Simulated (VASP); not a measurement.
# Sr3N (Pm-3m) in VASP: further runs

The runs below take Sr3N through single point, relaxation of cell and atoms, with PBE.

All numbers are computed with VASP 6.6.1; they aren't measurements. Logs are shortened: lines on timing, memory, paths and dates and some standing lists are left out, and cuts for length are marked.

### 1 The cell of the first run

Symmetry: Pm-3m, No. 221, cubic system. The conventional cell has a = 5.311 Å, b = 5.311 Å, c = 5.311 Å, α = 90.00°, β = 90.00°, γ = 90.00°. Within 3.5 Å of Sr (site symmetry 4/mmm) lie 2 N at 2.66 Å. N (site symmetry m-3m) has 6 Sr at 2.66 Å within 3.5 Å.

### 2 Single point, PBE

Contents of INCAR:

```
SYSTEM = Sr3N
  ALGO = Normal
  EDIFF = 1E-7
  ENCUT = 520
  GGA = PE
  ISIF = 2
  ISMEAR = 0
  LASPH = .True.
  LCHARG = .False.
  LREAL = .False.
  LWAVE = .False.
  NBANDS = 26
  NELM = 100
  PREC = Accurate
  SIGMA = 0.1
```

Contents of KPOINTS:

```
k-points
0
Gamma
  8 8 8
  0 0 0
```

Contents of POSCAR:

```
Sr3N
1.0
    5.3106104621      0.0000000000      0.0000000000
    0.0000000000      5.3106104621      0.0000000000
    0.0000000000      0.0000000000      5.3106104621
Sr N
3 1
Direct
    0.5000000000      0.0000000000      0.0000000000
    0.0000000000      0.5000000000      0.0000000000
    0.0000000000      0.0000000000      0.5000000000
    0.0000000000      0.0000000000      0.0000000000
```

Potentials or basis: VASP PAW PBE potentials, release 64 (Sr_sv, N).

On the command line:

```
cat potpaw_PBE.64/Sr_sv/POTCAR potpaw_PBE.64/N/POTCAR > POTCAR
mpirun -np 1 vasp_std > vasp.out
```

OUTCAR:

```text
SYSTEM = Sr3N
   EDIFF = 1E-7
   ENCUT = 520
   GGA = PE
   ISIF = 2
   ISMEAR = 0
   LASPH = .True.
   LREAL = .False.
   NELM = 100
   PREC = Accurate

 ion  position               nearest neighbor table
   1  0.500  0.000  0.000-   4 2.66   4 2.66   2 3.76   3 3.76   2 3.76   2 3.76   3 3.76   3 3.76
                             3 3.76   2 3.76
   2  0.000  0.500  0.000-   4 2.66   4 2.66   1 3.76   3 3.76   1 3.76   3 3.76   3 3.76   3 3.76
                             1 3.76   1 3.76
   3  0.000  0.000  0.500-   4 2.66   4 2.66   1 3.76   1 3.76   2 3.76   2 3.76   2 3.76   2 3.76
                             1 3.76   1 3.76
   4  0.000  0.000  0.000-   1 2.66   2 2.66   3 2.66   3 2.66   2 2.66   1 2.66

  LATTYP: Found a simple cubic cell.
 ALAT       =     5.3106104621

  Lattice vectors:

 A1 = (   5.3106104621,   0.0000000000,   0.0000000000)
 A2 = (   0.0000000000,   5.3106104621,   0.0000000000)
 A3 = (   0.0000000000,   0.0000000000,   5.3106104621)

Analysis of symmetry for initial positions (statically):
=====================================================================
 Subroutine PRICEL returns:
 Original cell was already a primitive cell.

 Routine SETGRP: Setting up the symmetry group for a
 simple cubic supercell.

 Subroutine GETGRP returns: Found 48 space group operations
 (whereof 48 operations were pure point group operations)
 out of a pool of 48 trial point group operations.

The static configuration has the point symmetry O_h .

Analysis of symmetry for dynamics (positions and initial velocities):
=====================================================================
 Subroutine PRICEL returns:
 Original cell was already a primitive cell.

 Routine SETGRP: Setting up the symmetry group for a
 simple cubic supercell.

 Subroutine GETGRP returns: Found 48 space group operations
 (whereof 48 operations were pure point group operations)
 out of a pool of 48 trial point group operations.

The dynamic configuration has the point symmetry O_h .

 Subroutine INISYM returns: Found 48 space group operations
 (whereof 48 operations are pure point group operations),
 and found     1 'primitive' translations

----------------------------------------------------------------------------------------

                                     Primitive cell

  volume of cell :     149.7729

  direct lattice vectors                    reciprocal lattice vectors
[... 87 lines left out ...]
   LSORBIT =      F    spin-orbit coupling
   LASPH  =      T    aspherical Exc in radial PAW
   ENCUT  =  520.0 eV  38.22 Ry    6.18 a.u.   9.87  9.87  9.87*2*pi/ulx,y,z
   NELM   =    100;   NELMIN=  2; NELMDL= -5     # of ELM steps
   EDIFF  = 0.1E-06   stopping-criterion for ELM
   LREAL  =      F    real-space projection
   EDIFFG = 0.1E-05   stopping-criterion for IOM
   NSW    =      0    number of steps for IOM
   IBRION =     -1    ionic relax: 0-MD 1-quasi-New 2-CG
   NFREE  =      0    steps in history (QN), initial steepest desc. (CG)
   ISIF   =      2    stress and relaxation
   ISYM   =      2    0-nonsym 1-usesym 2-fastsym
   POTIM  = 0.5000    time-step for ionic-motion
   TEBEG  =    0.0;   TEEND  =   0.0 temperature during run
   PSTRESS=    0.0 pullay stress
   NELECT =      35.0000    total number of electrons
   NUPDOWN=      -1.0000    fix difference up-down
   EMIN   =  10.00;   EMAX   =-10.00  energy-range for DOS
   EFERMI =   0.00;   METHOD = LEGACY
   ISMEAR =     0;   SIGMA  =   0.10  broadening in eV -4-tet -1-fermi 0-gaus
   EFERMI_NEDOS =   21; number of points for ismear=-14 and -15
   IALGO  =     38    algorithm
   IMIX   =      4    mixing-type and parameters
     AMIX     =   0.40;   BMIX     =  1.00
     AMIX_MAG =   1.60;   BMIX_MAG =  1.00
  volume/ion in A,a.u.               =      37.44       252.68
  Fermi-wavevector in a.u.,A,eV,Ry     =   1.008370  1.905542 13.834529  1.016809
  Thomas-Fermi vector in A             =   2.141232
   LORBIT       =      0    0 simple, 1 ext, 2 COOP (PROOUT), +10 PAW based schemes
   GGA     = PE    functional components
   LHFCALC =     F    Hartree Fock is set to
   AEXX    =    0.0000 exact exchange contribution
   IVDW    =     0    specifies the selected vdW correction
   LEPSILON=     F    determine dielectric tensor
   LRPA    =     F    only Hartree local field effects (RPA)
 non-spin polarized calculation
 Gauss-broadening in eV      SIGMA  =   0.10
  energy-cutoff  :      520.00
  volume of cell :      149.77
 maximum number of plane-waves:      4076
 NGX is ok and might be reduce to    40
   NGX = 19   NGY = 19   NGZ = 19

 number of electron      34.9999998 magnetization

 Free energy of the ion-electron system (eV)
  ---------------------------------------------------
  ext. energy  EPLUGINS =         0.00000000
  ---------------------------------------------------
  free energy    TOTEN  =       -14.10978623 eV

  energy without entropy =      -14.09866994  energy(sigma->0) =      -14.10422808

 E-fermi :   1.9539     XC(G=0):  -7.8055

 val. band max:        1.9313769890   @ k =   0.2500   0.1250   0.0000
 cond. band min:       2.0225366975   @ k =   0.2500   0.1250   0.1250
 fundamental gap:      0.0911597085
 Fermi energy:         1.9538985879

 k-point     1 :       0.0000    0.0000    0.0000
  band No.  band energies     occupation
      1     -34.0573      2.00000
      2     -33.9793      2.00000
      3     -33.9793      2.00000
      4     -16.3152      2.00000
      5     -16.3152      2.00000
      6     -16.3152      2.00000
[... 685 lines left out ...]
     25       4.4416      0.00000
     26       5.4815      0.00000

 [... further k-points ...]
[... 5 lines left out ...]
  --------------------------------------------------------------------------------------
  -------------------------------------------------------------------------------------
  Total        0.1843136      0.1843136      0.1843136      0.0000000     -0.0000000      0.0000000
  in kB        1.9716717      1.9716717      1.9716717      0.0000000     -0.0000000      0.0000000
  external PRESSURE =       1.9716717 kB  Pullay stress =       0.0000000 kB

 VOLUME and BASIS-vectors are now :
 -----------------------------------------------------------------------------
  energy-cutoff  :      520.00
  volume of cell :      149.77
      direct lattice vectors                 reciprocal lattice vectors
     5.310610462  0.000000000  0.000000000     0.188302269  0.000000000  0.000000000
     0.000000000  5.310610462  0.000000000     0.000000000  0.188302269  0.000000000
     0.000000000  0.000000000  5.310610462     0.000000000  0.000000000  0.188302269

 POSITION                                       TOTAL-FORCE (eV/Angst)
 -----------------------------------------------------------------------------------
      2.65531      0.00000      0.00000         0.000000      0.000000      0.000000
      0.00000      2.65531      0.00000         0.000000      0.000000      0.000000
      0.00000      0.00000      2.65531         0.000000      0.000000      0.000000
      0.00000      0.00000      0.00000         0.000000      0.000000      0.000000
 -----------------------------------------------------------------------------------
    total drift:                                0.000000      0.000000     -0.000000

  FREE ENERGIE OF THE ION-ELECTRON SYSTEM (eV)
  ---------------------------------------------------
  free  energy   TOTEN  =       -14.1097862262 eV

  energy  without entropy=      -14.0986699407  energy(sigma->0) =      -14.10422808
```

OSZICAR:

```text
N       E                     dE             d eps       ncg     rms          rms(c)
DAV:   1     0.213548887854E+03    0.21355E+03   -0.15965E+04  1820   0.116E+03
DAV:   2     0.131011737811E+01   -0.21224E+03   -0.20497E+03  2250   0.274E+02
DAV:   3    -0.188522037670E+02   -0.20162E+02   -0.19989E+02  2928   0.657E+01
DAV:   4    -0.197969127068E+02   -0.94471E+00   -0.94241E+00  2600   0.138E+01
DAV:   5    -0.198313660417E+02   -0.34453E-01   -0.34445E-01  2616   0.227E+00    0.228E+01
DAV:   6    -0.145579275447E+02    0.52734E+01   -0.30440E+01  2234   0.193E+01    0.267E+01
DAV:   7    -0.143471788310E+02    0.21075E+00   -0.32551E+00  2224   0.661E+00    0.169E+01
DAV:   8    -0.141472169055E+02    0.19996E+00   -0.13441E+00  2252   0.486E+00    0.206E+00
DAV:   9    -0.141063197834E+02    0.40897E-01   -0.21129E-01  2728   0.150E+00    0.804E-01
DAV:  10    -0.141117000066E+02   -0.53802E-02   -0.34131E-02  2346   0.636E-01    0.540E-01
DAV:  11    -0.141096167925E+02    0.20832E-02   -0.94433E-03  2600   0.320E-01    0.976E-02
DAV:  12    -0.141098565716E+02   -0.23978E-03   -0.21172E-03  2364   0.137E-01    0.117E-01
DAV:  13    -0.141097892222E+02    0.67349E-04   -0.35124E-04  2588   0.654E-02    0.423E-02
DAV:  14    -0.141097866104E+02    0.26118E-05   -0.36966E-05  2168   0.250E-02    0.165E-02
DAV:  15    -0.141097868394E+02   -0.22894E-06   -0.11842E-05  3130   0.144E-02    0.284E-03
DAV:  16    -0.141097864629E+02    0.37645E-06   -0.88374E-07  2320   0.379E-03    0.211E-03
DAV:  17    -0.141097862667E+02    0.19625E-06   -0.26936E-07  1872   0.237E-03    0.123E-03
DAV:  18    -0.141097862262E+02    0.40519E-07   -0.45471E-08  1074   0.101E-03
   1 F= -.14109786E+02 E0= -.14104228E+02  d E =-.111163E-01
```

stdout:

```text
POSCAR found type information on POSCAR SrN
 POSCAR found :  2 types and       4 ions
 scaLAPACK will be used
 LDA part: xc-table for (Slater+PW92), standard interpolation
 POSCAR, INCAR and KPOINTS ok, starting setup
 FFT: planning ... GRIDC
 FFT: planning ... GRID_SOFT
 FFT: planning ... GRID
 WAVECAR not read
 entering main loop
```

It took 86 s on 1 thread of Intel Xeon Platinum 8488C (Sapphire Rapids), shared host; peak memory 0.31 GiB.

What came out:

```
Free energy            : -14.1098 eV
Pressure               : 0.2 GPa
Band gap on the k mesh : zero (an odd number of electrons rules out a gap without spin polarisation)
```

### 3 Relaxation of cell and atoms, PBE

Contents of INCAR:

```
PREC = Accurate
ENCUT = 600
EDIFF = 1E-6
ISMEAR = 0
SIGMA = 0.1
LREAL = False
LASPH = True
NELM = 100
ALGO = Normal
ISIF = 3
LWAVE = False
LCHARG = False
GGA = PE
IBRION = 2
NSW = 80
EDIFFG = -0.01
```

Contents of KPOINTS:

```
regular mesh
0
Gamma
  8 8 8
```

POSCAR is that of step 2.

Potentials or basis: VASP PAW PBE potentials, release 64 (Sr_sv, N).

On the command line:

```
cat potpaw_PBE.64/Sr_sv/POTCAR potpaw_PBE.64/N/POTCAR > POTCAR
mpirun -np 1 vasp_std > vasp.out
```

OUTCAR:

```text
PREC = Accurate
   ENCUT = 600
   EDIFF = 1E-6
   ISMEAR = 0
   LREAL = False
   LASPH = True
   NELM = 100
   ISIF = 3
   GGA = PE
   IBRION = 2
   NSW = 80
   EDIFFG = -0.01

 ion  position               nearest neighbor table
   1  0.500  0.000  0.000-   4 2.66   4 2.66   2 3.76   3 3.76   2 3.76   2 3.76   3 3.76   3 3.76
                             3 3.76   2 3.76
   2  0.000  0.500  0.000-   4 2.66   4 2.66   1 3.76   3 3.76   1 3.76   3 3.76   3 3.76   3 3.76
                             1 3.76   1 3.76
   3  0.000  0.000  0.500-   4 2.66   4 2.66   1 3.76   1 3.76   2 3.76   2 3.76   2 3.76   2 3.76
                             1 3.76   1 3.76
   4  0.000  0.000  0.000-   1 2.66   2 2.66   3 2.66   3 2.66   2 2.66   1 2.66

  LATTYP: Found a simple cubic cell.
 ALAT       =     5.3106104621

  Lattice vectors:

 A1 = (   5.3106104621,   0.0000000000,   0.0000000000)
 A2 = (   0.0000000000,   5.3106104621,   0.0000000000)
 A3 = (   0.0000000000,   0.0000000000,   5.3106104621)

Analysis of symmetry for initial positions (statically):
=====================================================================
 Subroutine PRICEL returns:
 Original cell was already a primitive cell.

 Routine SETGRP: Setting up the symmetry group for a
[... 218 lines left out ...]

  energy without entropy =      -14.10062670  energy(sigma->0) =      -14.10615123

 E-fermi :   1.9291     XC(G=0):  -7.7842

 val. band max:        1.9081165990   @ k =   0.2500   0.1250   0.0000
 cond. band min:       1.9985693766   @ k =   0.2500   0.1250   0.1250
 fundamental gap:      0.0904527777
 Fermi energy:         1.9290909537

 k-point     1 :       0.0000    0.0000    0.0000
  band No.  band energies     occupation
      1     -34.0940      2.00000
      2     -34.0181      2.00000
      3     -34.0181      2.00000
      4     -16.3468      2.00000
      5     -16.3468      2.00000
      6     -16.3468      2.00000
[... 565 lines left out ...]
     20       3.2299      0.00000
     21       4.0606      0.00000

 [... further k-points ...]
[... 5 lines left out ...]
  --------------------------------------------------------------------------------------
  -------------------------------------------------------------------------------------
  Total       -0.0050104     -0.0050104     -0.0050104      0.0000000      0.0000000     -0.0000000
  in kB       -0.0532567     -0.0532567     -0.0532567      0.0000000      0.0000000     -0.0000000
  external PRESSURE =      -0.0532567 kB  Pullay stress =       0.0000000 kB

 VOLUME and BASIS-vectors are now :
 -----------------------------------------------------------------------------
  energy-cutoff  :      600.00
  volume of cell :      150.73
      direct lattice vectors                 reciprocal lattice vectors
     5.321950618 -0.000000000  0.000000000     0.187901029  0.000000000  0.000000000
    -0.000000000  5.321950618  0.000000000     0.000000000  0.187901029  0.000000000
    -0.000000000 -0.000000000  5.321950618    -0.000000000 -0.000000000  0.187901029

 POSITION                                       TOTAL-FORCE (eV/Angst)
 -----------------------------------------------------------------------------------
      2.66098     -0.00000      0.00000        -0.000000      0.000000      0.000000
     -0.00000      2.66098      0.00000         0.000000      0.000000      0.000000
     -0.00000     -0.00000      2.66098        -0.000000     -0.000000      0.000000
      0.00000      0.00000      0.00000        -0.000000      0.000000      0.000000
 -----------------------------------------------------------------------------------
    total drift:                               -0.000000      0.000000     -0.000000

  FREE ENERGIE OF THE ION-ELECTRON SYSTEM (eV)
  ---------------------------------------------------
  free  energy   TOTEN  =       -14.1116757700 eV

  energy  without entropy=      -14.1006266960  energy(sigma->0) =      -14.10615123

 reached required accuracy - stopping structural energy minimisation
```

OSZICAR:

```text
N       E                     dE             d eps       ncg     rms          rms(c)
DAV:   1     0.249826377962E+03    0.24983E+03   -0.17531E+04  1470   0.160E+03
DAV:   2     0.571488275012E+01   -0.24411E+03   -0.23881E+03  1830   0.340E+02
DAV:   3    -0.186157002959E+02   -0.24331E+02   -0.24093E+02  2487   0.872E+01
[... 18 lines left out ...]
DAV:   4    -0.141115106174E+02    0.27788E-03   -0.23324E-03  2451   0.203E-01    0.218E-01
DAV:   5    -0.141116533922E+02   -0.14277E-03   -0.19491E-04  2717   0.609E-02    0.129E-01
DAV:   6    -0.141116721242E+02   -0.18732E-04   -0.61676E-04  2330   0.118E-01    0.293E-02
DAV:   7    -0.141116752935E+02   -0.31694E-05   -0.31685E-05  2055   0.250E-02    0.122E-02
DAV:   8    -0.141116757700E+02   -0.47647E-06   -0.26138E-06  1537   0.780E-03
   2 F= -.14111676E+02 E0= -.14106151E+02  d E =-.573101E-03
```

Run time: 2.2 min. Hardware: 1 thread of Intel Xeon Platinum 8488C (Sapphire Rapids), shared host; peak memory 0.34 GiB.

Results:

- Free energy: -14.1117 eV
- Relaxed volume: 37.68 Å³/atom
- Relaxed cell: a = 5.322 Å, b = 5.322 Å, c = 5.322 Å, α = 90.00°, β = 90.00°, γ = 90.00°
- Space group after relaxing (to 0.1 Å): Pm-3m (No. 221)
- Energy gained by relaxing: 0.1 meV/atom
- Ionic steps: 2
- Pressure after relaxing: 0.0 GPa
- Band gap on the k mesh: zero (an odd number of electrons rules out a gap without spin polarisation)

The path:
```
step  energy change (eV)  largest force (eV/Å)  pressure (GPa)  volume (Å³)
   1              0.0000                0.0000            0.19       149.77
   2             -0.0006                0.0000           -0.01       150.73
```

Final structure:
```cif
data_structure
_symmetry_space_group_name_H-M 'P 1'
_symmetry_Int_Tables_number 1
_cell_length_a 5.3220
_cell_length_b 5.3220
_cell_length_c 5.3220
_cell_angle_alpha 90.000
_cell_angle_beta 90.000
_cell_angle_gamma 90.000
_cell_volume 150.73
loop_
_atom_site_label
_atom_site_type_symbol
_atom_site_fract_x
_atom_site_fract_y
_atom_site_fract_z
_atom_site_occupancy
Sr1 Sr 0.50000 0.00000 0.00000 1
Sr2 Sr 0.00000 0.50000 0.00000 1
Sr3 Sr 0.00000 0.00000 0.50000 1
N1 N 0.00000 0.00000 0.00000 1
```

The gap in the log of VASP goes by the Fermi energy; the results here count the filled bands.